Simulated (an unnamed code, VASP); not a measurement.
# Cross-check of Mg3Sb2 between VASP and the unnamed code, part 2 of 2

Wanted: the spread between two codes on one cell, functional and k mesh. The cell is taken from a series of VASP runs on this material, whose earlier steps may have relaxed, scaled or displaced it; both programs get it as it stands.

VASP 6.6.1 and the unnamed code.

So far. Step 4 (Differences): The walks stopped with 0.00 GPa left in the unnamed code and 0.01 GPa in VASP; each walk ends within a tolerance, so the volume difference is uncertain by about these residues over the bulk modulus, most in soft cells.

## (5) the unnamed code: relaxation of cell and atoms, r2SCAN with rVV10

Level of this step: the unnamed code beside VASP: Kohn-Sham DFT, plane waves, r2SCAN with rVV10 (unnamed code).

The relaxed volume is the usual yardstick between codes: its relative difference is about their pressure difference at one cell divided by the bulk modulus. The cell compared in this pair holds 129.84 Å³, against 123.20 Å³ for the pair before.

The cell is taken from a series of VASP runs on this material, whose earlier steps may have relaxed, scaled or displaced it; both programs get it as it stands.

Input file input.yaml:

```yaml
crystal:
  lattice:
    - [4.5556226332, 0.0, 0.0]
    - [-2.2778113167, 3.9452849304, 0.0]
    - [0.0, 0.0, 7.2238287395]
  atoms:
    - { symbol: Sb, position: [0.6666666667, 0.3333333333, 0.7723363438] }
    - { symbol: Sb, position: [0.3333333333, 0.6666666667, 0.2276636562] }
    - { symbol: Mg, position: [0.6666666667, 0.3333333333, 0.3669536168] }
    - { symbol: Mg, position: [0.3333333333, 0.6666666667, 0.6330463832] }
    - { symbol: Mg, position: [0.0, 0.0, 0.0] }
hamiltonian:
  xc: r2scan
  pseudopotentials: { kind: paw }
  dispersion: rvv10
kpoints:
  mp_grid: { grid: [8, 8, 4] }
scf:
  occupations: { method: methfessel_paxton, width: 0.15 }
relax:
  f_tol: 0.01
  max_steps: 60
  cell: { stress_tol: 0.05 }
output:
  forces: true
  stress: true
```

On the command line:

```console
> dft run input.yaml --threads 4 --pin off --max-ram 9216MiB --backend cpu --events-out ev --progress --plain --runs-dir out
```

Numbers of over 12 decimals in the logs are rounded to 6 here.

Log:

```text
[...]
Crystal: 5 atoms, lattice volume = 129.836 Å³
Basis set: ecut = 500 eV, 3333 PW (Γ), exchange–correlation on 160×160×240 points (64 copies of the dense FFT grid, shifted against one another)
Bands: 36, of which v1, the nominal top of the filled ones, is band 30 counted from 1 (29 counted from 0)
Symmetry: 12 space group operations
[...]
k-points: 35 of 256
[...]
cell:  # Å, volume = 129.5609 Å³
    - [4.553380, 5.770666491590684e-11, 0]
    - [-2.276690, 3.943343, 0]
    - [0, 0, 7.215650]
  atoms:
    - { symbol: Sb, position: [0.666667, 0.333333, 0.772190] }
    - { symbol: Sb, position: [0.333333, 0.666667, 0.227810] }
    - { symbol: Mg, position: [0.666667, 0.333333, 0.366525] }
    - { symbol: Mg, position: [0.333333, 0.666667, 0.633475] }
    - { symbol: Mg, position: [0, 0, 0.0] }
[key lines of the parts left out:]
SCF converged after 5 iterations
Free energy (F): -18774.715629 eV
Fermi energy:    7.632394 eV
P = ⅓ Tr σ = 0.0011 GPa (0.011 kbar)
```

Run time: 23 s. Hardware: 4 threads of Arm Neoverse V1, shared host; peak memory 0.95 GiB; 88 s of CPU time.

## (6) VASP: relaxation of cell and atoms, r2SCAN with rVV10

The same cell, functional, mesh and smearing now go to VASP, with its own data sets and cutoff.

Input file INCAR:

```
SYSTEM = Mg3Sb2
PREC = Accurate
ENCUT = 450
EDIFF = 1E-06
NELM = 100
ISMEAR = 1
SIGMA = 0.15
LREAL = .FALSE.
ALGO = Normal
METAGGA = R2SCAN
LUSE_VDW = .TRUE.
IVDW_NL = 2
BPARAM = 11.95
CPARAM = 0.0093
LASPH = .TRUE.
NBANDS = 14
LORBIT = 11
LWAVE = .FALSE.
LCHARG = .FALSE.
KPAR = 4
IBRION = 2
NSW = 50
ISIF = 3
EDIFFG = -0.004
```

Input file POSCAR:

```
Mg3Sb2
1.0
    4.5556226332      0.0000000000      0.0000000000
   -2.2778113167      3.9452849304      0.0000000000
    0.0000000000      0.0000000000      7.2238287395
Sb Mg
2 3
Direct
    0.6666666667      0.3333333333      0.7723363438
    0.3333333333      0.6666666667      0.2276636562
    0.6666666667      0.3333333333      0.3669536168
    0.3333333333      0.6666666667      0.6330463832
    0.0000000000      0.0000000000      0.0000000000
```

Input file KPOINTS:

```
Automatic mesh
0
Gamma
8 8 4
0 0 0
```

The projector-augmented-wave data sets are Sb and Mg (PBE family, release 64).

On the command line:

```console
> mpirun -np 4 vasp_std
```

Log:

```text
[banner, memory and clock lines left out]
running    4 mpi-ranks, on    1 nodes
[...]
|                                                                             |
|               ----> ADVICE to this user running VASP <----                  |
|                                                                             |
|     You have switched on vdW-DFT.                                           |
|     This routine was written and supplied by Jiri Klimes. We recommend      |
|     that you carefully read and cite the following publications:            |
|       J. Klimes, D.R. Bowler, A. Michelides                                 |
|          J. Phys.: Cond Matt. 22 022201 (2010)                              |
|       J. Klimes, D.R. Bowler, A. Michelides                                 |
|          Phys. Rev. B. 83, 195131 (2011)                                    |
|     and references therein.                                                 |
|                                                                             |

[...]
DAV:  11    -0.655466971981E+02   -0.74475E-05   -0.57854E-06  1214   0.167E-02    0.551E-03
Total rVV10 correction in eV:      0.7113004    34.4104544
Total rVV10 correction in eV:      0.7113004    34.4104544
Total rVV10 correction in eV:      0.7113004    34.4104544
Total rVV10 correction in eV:      0.7113004    34.4104544
DAV:  12    -0.655466993998E+02   -0.22017E-05   -0.30743E-06  1100   0.150E-02    0.600E-03
Total rVV10 correction in eV:      0.7112992    34.4104544
Total rVV10 correction in eV:      0.7112992    34.4104544
Total rVV10 correction in eV:      0.7112992    34.4104544
Total rVV10 correction in eV:      0.7112992    34.4104544
DAV:  13    -0.655466992962E+02    0.10365E-06   -0.10962E-07   610   0.225E-03
Total rVV10 correction in eV:      0.7113030    34.4104544
Total rVV10 correction in eV:      0.7113030    34.4104544
Total rVV10 correction in eV:      0.7113030    34.4104544
Total rVV10 correction in eV:      0.7113030    34.4104544
Total rVV10 correction in eV:      0.7113016    34.4104544
Total rVV10 correction in eV:      0.7113016    34.4104544
Total rVV10 correction in eV:      0.7113016    34.4104544
Total rVV10 correction in eV:      0.7113016    34.4104544
   1 F= -.65546699E+02 E0= -.65546800E+02  d E =-.655467E+02
[...]
reached required accuracy - stopping structural energy minimisation
```

OUTCAR, selected parts (step 6):

```text
  Total       -0.0157822     -0.0157822     -0.0064872      0.0000000      0.0000000      0.0000000
  in kB       -0.1947536     -0.1947536     -0.0800525      0.0000000      0.0000000      0.0000000
  external PRESSURE =      -0.1565199 kB  Pullay stress =       0.0000000 kB

 POSITION                                       TOTAL-FORCE (eV/Angst)
 -----------------------------------------------------------------------------------
      2.27781      1.31509      5.57923         0.000000      0.000000      0.003971
     -0.00000      2.63019      1.64460         0.000000      0.000000     -0.003971
      2.27781      1.31509      2.65081        -0.000000     -0.000000     -0.002789
     -0.00000      2.63019      4.57302         0.000000      0.000000      0.002789
      0.00000      0.00000      0.00000         0.000000      0.000000      0.000000
 -----------------------------------------------------------------------------------
    total drift:                               -0.000000      0.000000     -0.000000

  FREE ENERGIE OF THE ION-ELECTRON SYSTEM (eV)
  ---------------------------------------------------
  free  energy   TOTEN  =       -65.5466992962 eV

  energy  without entropy=      -65.5470008781  energy(sigma->0) =      -65.54679982

[... 2 parts as in an earlier step ...]

[... 2 further parts left out ...]
[key lines of the parts left out:]
E-fermi :   4.4836
```

## (7) Differences

What differs besides the data sets and the points named for the pairs above, as far as they apply: VASP keeps PBE cores, the unnamed code makes them for the functional; the cutoff is 500 eV in the unnamed code and 450 eV in VASP. Total energies have different zeros and are not compared.

Both answers:

```
                                         quantity  unnamed   VASP  difference
                                      volume (Å³)  129.56  129.84     -0.21 %
edge a after relaxation, in the typed setting (Å)   4.553   4.556     -0.05 %
edge c after relaxation, in the typed setting (Å)   7.216   7.224     -0.11 %
```

The walks stopped with 0.00 GPa left in the unnamed code and -0.02 GPa in VASP; each walk ends within a tolerance, so the volume difference is uncertain by about these residues over the bulk modulus, most in soft cells.

## (8) Results

```
difference in volume (relaxation of cell and atoms, PBEsol with D3(BJ)) : -0.30 %
difference in volume (relaxation of cell and atoms, r2SCAN with rVV10)  : -0.21 %
```

The difference in volume is -0.30 % (relaxation of cell and atoms, PBEsol with D3(BJ)), within the 1.2 % picked in this series as the mark of a large difference, as far as the stopping tolerances let one tell. Such differences can come from data sets, numerical settings and the points named under the comparisons, not from the functional's error against experiment.

[Lines on the potential files, build, host, timing and source positions are cut from VASP's logs without a mark.]

[Logs are printed without paths, hosts, clocks, repeated set-up lines and the standing remarks that a program may print on its own settings, such as how far it seeks lower states.]

[Hosts, paths, dates, database ids (printed as entryN), source tags and the programs' standing remarks are cut or masked in the printed files.]
